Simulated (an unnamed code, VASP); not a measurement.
# SbAs in two plane-wave programs, part 2 of 2

Wanted: the spread between two codes on one cell, functional and k mesh.  The cell comes out of the VASP series on this material, whose earlier steps may have relaxed, scaled or displaced it; both programs get it as it stands.

VASP 6.6.1 and the unnamed code.

So far: The structure; VASP: relaxation of cell and atoms, PBEsol, spin-orbit coupling.

## 3. The unnamed code: relaxation of cell and atoms, PBEsol, spin-orbit coupling

Level of this step: the unnamed code beside VASP: Kohn-Sham DFT, plane waves, PBEsol, spin-orbit coupling (unnamed code).

The unnamed code runs on its fully relativistic PAW (standard-fr) files.

The same cell, functional, mesh and smearing now go to the unnamed code, which takes its cutoff from its data sets.

input.yaml

```yaml
crystal:
  lattice:
    - [2.0273604935, 1.1704971267, 3.5429657089]
    - [-2.0273604935, 1.1704971267, 3.5429657089]
    - [0.0, -2.3409942533, 3.5429657089]
  atoms:
    - { symbol: Sb, position: [0.7671886796, 0.7671886796, 0.7671886796] }
    - { symbol: As, position: [0.2328133204, 0.2328133204, 0.2328133204] }
hamiltonian:
  xc: pbesol
  pseudopotentials: { kind: paw_fr }
magnetization:
  noncollinear: true
  spin_orbit: true
kpoints:
  mp_grid: { grid: [6, 6, 6] }
scf:
  occupations: { method: gaussian, width: 0.03 }
relax:
  f_tol: 0.01
  max_steps: 60
  cell: { stress_tol: 0.05 }
output:
  forces: true
  stress: true
  write_density: true
  write_potential: true
  elf: true
  volumetric_format: npy
```

Command:

```console
$ dft run input.yaml --threads 4 --pin off --max-ram 9216MiB --backend cpu --events-out ev --progress --plain --runs-dir out
```

Numbers of over 12 decimals in the logs are rounded to 6 here.

The log of the run:

```text
Engine: dft, aarch64-unknown-linux-gnu
Pseudopotentials: kind: paw_fr
Pseudopotential: Sb, paw_fr, valence charge 15, recommended cutoff 420 eV (normal), Sb.paw#standard-fr
Pseudopotential: As, paw_fr, valence charge 15, recommended cutoff 420 eV (normal), As.paw#standard-fr
Functional definition: PBEsol
  exchange = pbesol_x
  correlation = pbesol_c
non-collinear run that drives no moment, with spin-orbit: no starting moment large enough to seed its density (crystal.atoms[].spin), no starting occupations that ask for one, no magnetisation constraint and no magnetic field, so the semilocal B_xc is pinned to zero
Crystal: 2 atoms, lattice volume = 50.445 Å³
Basis set: ecut = 420 eV, 977 PW (Γ), exchange–correlation on 60×60×60 points (8 copies of the dense FFT grid, shifted against one another)
Bands: 38, of which v1, the nominal top of the filled ones, is band 30 counted from 1 (29 counted from 0)
Symmetry: 6 space group operations + 6 with time reversal
Magnetic group: BNS 160.66 (UNI 1296), of the structure as read, at distance tolerance 3.7e-5 Å
k-points: 32 of 216 (time reversal used)
Projection manifold: j_resolved (fully-relativistic pseudo-atomic orbitals)
Non-local potential: Sb, projectors of the file, l = 0: 2, l = 1: 4, l = 2: 4, l = 3: 4
Non-local potential: As, projectors of the file, l = 0: 2, l = 1: 4, l = 2: 6, l = 3: 2
PAW form: soft (Blöchl's): semilocal exchange-correlation on the pseudo side does not see the compensation charge
PAW frozen core: Sb, regenerated for the run's functional, and the local potential with it (the file was generated under x = pbe(κ = 0.804, μ = 0.219515), c = pbe(β = 0.066725))
PAW frozen core: As, regenerated for the run's functional, and the local potential with it (the file was generated under x = pbe(κ = 0.804, μ = 0.219515), c = pbe(β = 0.066725))
PAW one-centre angular grid: Sb, 590 points (default); XC on 64 Gauss nodes
PAW one-centre angular grid: As, 590 points (default); XC on 64 Gauss nodes
Initial density: superposition of atomic densities (chi_scale 0.1, normalization cell, long waves kept (reshape's long-wave potential 0.00 eV rms))
Initial wavefunctions: pseudopotential atomic-orbital guess
Functional: x = pbesol(κ = 0.804, μ = 0.123457), c = pbesol(β = 0.046)
SCF iter   1: F=—  HF=-11223.655898 eV  |F-HF|=—  |Δ(HF+E_count)|=         —  Δρ=1.86e-2  dr2=1.35e-1  dr2_m=0.00e0 (ungated)  ethr=3.10e-3  |M|=0.00e0 ∫|m|=0.00e0 μB  |m|>n=0.0e0 m-floor=0.0e0 τ_xc=0.0e0  β_m=0.30  ⟨swp⟩=9.8  Hψ=6344  notcnv=0
preconditioner: auto → Kerker (q_TF=auto, 2.502 Å⁻¹)  [metal: Δε(μ)=0.010 eV  Ē_g=9.450 eV  σ=0.030 eV  W_gap=0.19  n_scr=14 (ndim 8)  ℏωp=16.5 eV  f_vac=0.000  D(μ)=1.01/eV (n_scr^D=8)]
spin=Noncollinear: Kerker preconditioning applied to the charge; magnetization (m_x, m_y, m_z) channels mix plain (no charge-response kernel on spin).
SCF iter   2: F=—  HF=-11223.647190 eV  |F-HF|=—  |Δ(HF+E_count)|=   8.71e-3  Δρ=1.46e-2  dr2=8.53e-2  dr2_m=0.00e0 (ungated)  ethr=4.51e-4  |M|=0.00e0 ∫|m|=0.00e0 μB  |m|>n=0.0e0 m-floor=0.0e0 τ_xc=0.0e0  β_m=0.60  ⟨swp⟩=1.2  Hψ=1487  notcnv=0  defer=22
SCF iter   3: F=—  HF=-11223.634095 eV  |F-HF|=—  |Δ(HF+E_count)|=   1.31e-2  Δρ=2.09e-3  dr2=2.61e-3  dr2_m=0.00e0 (ungated)  ethr=2.84e-4  |M|=0.00e0 ∫|m|=0.00e0 μB  |m|>n=0.0e0 m-floor=0.0e0 τ_xc=0.0e0  β_m=0.71  ⟨swp⟩=2.8  Hψ=1588  notcnv=0  defer=42
SCF iter   4: F=—  HF=-11223.633776 eV  |F-HF|=—  |Δ(HF+E_count)|=   3.18e-4  Δρ=9.61e-4  dr2=7.18e-4  dr2_m=0.00e0 (ungated)  ethr=8.69e-6  |M|=0.00e0 ∫|m|=0.00e0 μB  |m|>n=0.0e0 m-floor=0.0e0 τ_xc=0.0e0  β_m=0.85  ⟨swp⟩=2.9  Hψ=2286  notcnv=0  defer=78
SCF iter   5: F=—  HF=-11223.633849 eV  |F-HF|=—  |Δ(HF+E_count)|=   7.25e-5  Δρ=3.54e-4  dr2=1.04e-4  dr2_m=0.00e0 (ungated)  ethr=2.39e-6  |M|=0.00e0 ∫|m|=0.00e0 μB  |m|>n=0.0e0 m-floor=0.0e0 τ_xc=0.0e0  β_m=0.88  ⟨swp⟩=2.8  Hψ=2079  notcnv=0  defer=78
SCF iter   6: F=—  HF=-11223.633855 eV  |F-HF|=—  |Δ(HF+E_count)|=   6.02e-6  Δρ=1.27e-4  dr2=1.15e-5  dr2_m=0.00e0 (ungated)  ethr=3.45e-7  |M|=0.00e0 ∫|m|=0.00e0 μB  |m|>n=0.0e0 m-floor=0.0e0 τ_xc=0.0e0  β_m=0.80  ⟨swp⟩=2.0  Hψ=2100  notcnv=0  defer=78
SCF iter   7: F=—  HF=-11223.633849 eV  |F-HF|=—  |Δ(HF+E_count)|=   6.04e-6  Δρ=4.49e-5  dr2=1.16e-6  dr2_m=0.00e0 (ungated)  ethr=3.85e-8  |M|=0.00e0 ∫|m|=0.00e0 μB  |m|>n=0.0e0 m-floor=0.0e0 τ_xc=0.0e0  β_m=0.86  ⟨swp⟩=2.0  Hψ=2100  notcnv=0  defer=78
SCF iter   8: F=-11223.633849 eV  HF=-11223.633849 eV  |F-HF|=8.64e-9  |Δ(HF+E_count)|=   1.44e-7  Δρ=8.23e-6  dr2=2.94e-8  dr2_m=0.00e0 (ungated)  ethr=3.33e-10  |M|=0.00e0 ∫|m|=0.00e0 μB  |m|>n=0.0e0 m-floor=0.0e0 τ_xc=0.0e0  ⟨swp⟩=6.4  Hψ=7058  notcnv=0
SCF 1 converged in 8 iterations: F = -11223.633849 eV  dr2 = 2.94e-8
  greatest PAW one-centre occupation: 0.999 electrons in one spin orbital (limit 2), on the As atom at site 1 (counted from 0), in its partial waves of l = 2
relax step   1: F+E_penalty+E_count = -11223.63384906 eV  Δ(F+E_penalty+E_count) = +0.000e0 eV  max|allowed force component| = 5.595e-2 eV/Å  Δτ_max = 0.0000 Å  P = -0.227 GPa  Ω = 50.445 Å³  (8 SCF iters, dr2 threshold 1.00e-7 eV, accepted)
[...]
relax step   2: F+E_penalty+E_count = -11223.63379106 eV  Δ(F+E_penalty+E_count) = +5.801e-5 eV  max|allowed force component| = 6.435e-2 eV/Å  Δτ_max = 0.0095 Å  P = +0.241 GPa  Ω = 50.328 Å³  energy of the carried Pulay correction = +2.417e-5 eV  (5 SCF iters, dr2 threshold 1.96e-7 eV, rejected (line search))
[...]
relax step   3: F+E_penalty+E_count = -11223.63416131 eV  Δ(F+E_penalty+E_count) = -3.122e-4 eV  max|allowed force component| = 1.246e-3 eV/Å  Δτ_max = 0.0044 Å  P = +0.010 GPa  Ω = 50.383 Å³  energy of the carried Pulay correction = +1.292e-5 eV  (8 SCF iters, accepted)
[...]
relax step   4: F+E_penalty+E_count = -11223.63415212 eV  Δ(F+E_penalty+E_count) = +9.186e-6 eV  max|allowed force component| = 1.245e-3 eV/Å  Δτ_max = 0.0000 Å  P = +0.010 GPa  Ω = 50.383 Å³  stress off target by 1.70e-2 GPa  SCF on the basis re-selected at this cell (its energy is not comparable with the rows above)  (4 SCF iters)
basis re-selected at this cell: Δ(F+E_penalty+E_count) = +9.186e-6 eV, ΔP = +0.000 GPa vs the last step (what re-selecting the basis moved, of the pressure what is left beyond the Pulay correction that the steps carried, after the strain that the cell walked since its last selection, with what the two solves' SCF thresholds leave and, on support functions, any second-order correction that the steps lacked; it is no m [...]
SCF converged after 4 iterations
Magnetization: |M| = 0.0000 μB,  M = (+0.0000, +0.0000, +0.0000) μB
Absolute magnetization: 0.0000 μB (∫|m|)
  site 0: m = (+0.0000, +0.0000, +0.0000) μB, |m| = 0.0000 μB  (R = 1.12 Å)
  site 1: m = (+0.0000, +0.0000, +0.0000) μB, |m| = 0.0000 μB  (R = 1.12 Å)
Free energy (F): -11223.634152 eV
Harris-Foulkes:  -11223.634152 eV  (|F-HF|=3.64e-12)
Internal energy: -11223.633686 eV  (E = F + TS)
E sigma→0 (E₀):  -11223.633919 eV
Entropy (-TS):   -0.000467 eV (-0.233 meV/atom)
Fermi energy:    10.564977 eV
--- Per-component energies (eV) ---
  E_band       = -395.695892
  E_kinetic    = 310.331639
  E_local      = -3245.596427  (includes V_loc(G=0)·N_el)
  E_nonlocal   = -303.741901
  E_hartree    = 1640.786463
  E_xc         = -216.595721
  E_vxc        = -176.236195  (∫ρ·V_xc dr)
  E_paw        = -6294.819769  (= ΣΔE_a)
  E_vpaw       = -262.025947  (= ΣTr[D̂ρ^β])
  E_aug_tail   = 0.000006  (compensation charges beyond the density's cutoff)
  E_ewald      = -3115.303185
  E_core_change = 1.305209  (= ΣΔE_core)
  E_smearing   = -0.000467  (= −TS)
  E_closure    = 0.000000  (closes the sum)
  Σ components = -11223.634152   (vs F -11223.634152, Δ=0.00e0)
--- Forces (eV/Å), atoms counted from 1 ---
  atom   1  Sb     0.00000000     0.00000000     0.00124495
  atom   2  As    -0.00000000    -0.00000000    -0.00124492
  max |Σ_I F_I| component: 2.76e-8 eV/Å
--- Stress (GPa, compression-positive) ---
        0.006085      -0.000000      -0.000000
       -0.000000       0.006085       0.000000
       -0.000000       0.000000       0.016955
  P = ⅓ Tr σ = 0.0097 GPa (0.097 kbar)
--- Band table (eV; the first three rows and the last of 32) ---
  k-point 0: bands = [... 26 lower, 8.6447, 8.6447, 8.7968, 8.7968, 12.7131, 12.7131, 13.5187, 13.5187, ... 4 higher]
  k-point 1: bands = [... 26 lower, 8.6065, 8.6207, 9.0650, 9.1378, 12.3565, 12.3588, 12.8211, 12.9557, ... 4 higher]
  k-point 2: bands = [... 26 lower, 8.4876, 8.5054, 9.5474, 9.6827, 11.1078, 11.3683, 11.5368, 11.6600, ... 4 higher]
  k-point 31: bands = [... 26 lower, 9.1840, 9.1840, 9.8635, 9.8635, 10.7386, 10.7386, 11.0954, 11.0954, ... 4 higher]
--- Relaxed structure (3 steps of the walk, 2 accepted, 1 SCFs on fresh bases) ---
  F+E_penalty+E_count = -11223.63415212 eV   max|allowed force component| = 1.245e-3 eV/Å   (the final SCF, on the basis selected at the relaxed cell)
  cell:  # Å, volume = 50.3826 Å³
    - [2.025969, 1.169694, 3.543436]
    - [-2.025969, 1.169694, 3.543436]
    - [0, -2.339387, 3.543436]
  atoms:
    - { symbol: Sb, position: [0.767607, 0.767607, 0.767607] }
    - { symbol: As, position: [0.232395, 0.232395, 0.232395] }
```

It took 12 s on 4 threads of Arm Neoverse V2, shared host; peak memory 0.61 GiB; 45 s of CPU time.

## 4. Comparison

Known differences besides the PAW data sets themselves: spin-orbit coupling enters by fully relativistic files in the unnamed code and inside the spheres in VASP; both relaxations stop at a tolerance, which leaves soft axes loose, and VASP keeps its plane-wave basis; the data sets hold 30 valence electrons in the unnamed code (fully relativistic PAW (standard-fr) files) and 10 in VASP; the cutoff is 420 eV in the unnamed code and 450 eV in VASP; the unnamed code makes its cores anew for this functional, VASP keeps those of its PBE data sets; the unnamed code adds a Pulay correction to the stress that steers its cell, VASP none. Total energies have different zeros and are not compared.

Both answers:

```tsv
quantity	unnamed code	VASP	difference
volume (Å³)	50.38	50.45	-0.12 %
edge a after relaxation, in the typed setting (Å)	4.246	4.247	-0.01 %
```

The walks stopped with 0.01 GPa left in the unnamed code and 0.00 GPa in VASP; each walk ends within a tolerance, so the volume difference is uncertain by about these residues over the bulk modulus, most in soft cells.

## 5. What came out

| Item | Value |
| --- | --- |
| difference in volume (relaxation of cell and atoms, PBEsol, spin-orbit coupling) | -0.12 % |

What this shows: The difference in volume is -0.12 % (relaxation of cell and atoms, PBEsol, spin-orbit coupling), within the 1.2 % picked in this series as the mark of a large difference, as far as the stopping tolerances let one tell. How closely two codes agree says nothing of how well the functional describes the real material.

[Lines on the potential files, build, host, timing and source positions are cut from VASP's logs without a mark.]

[Logs are printed without paths, hosts, clocks, repeated set-up lines and the standing remarks that a program may print on its own settings, such as how far it seeks lower states.]

[Hosts, paths, dates, database ids (printed as entryN), source tags and the programs' standing remarks are cut or masked in the printed files.]
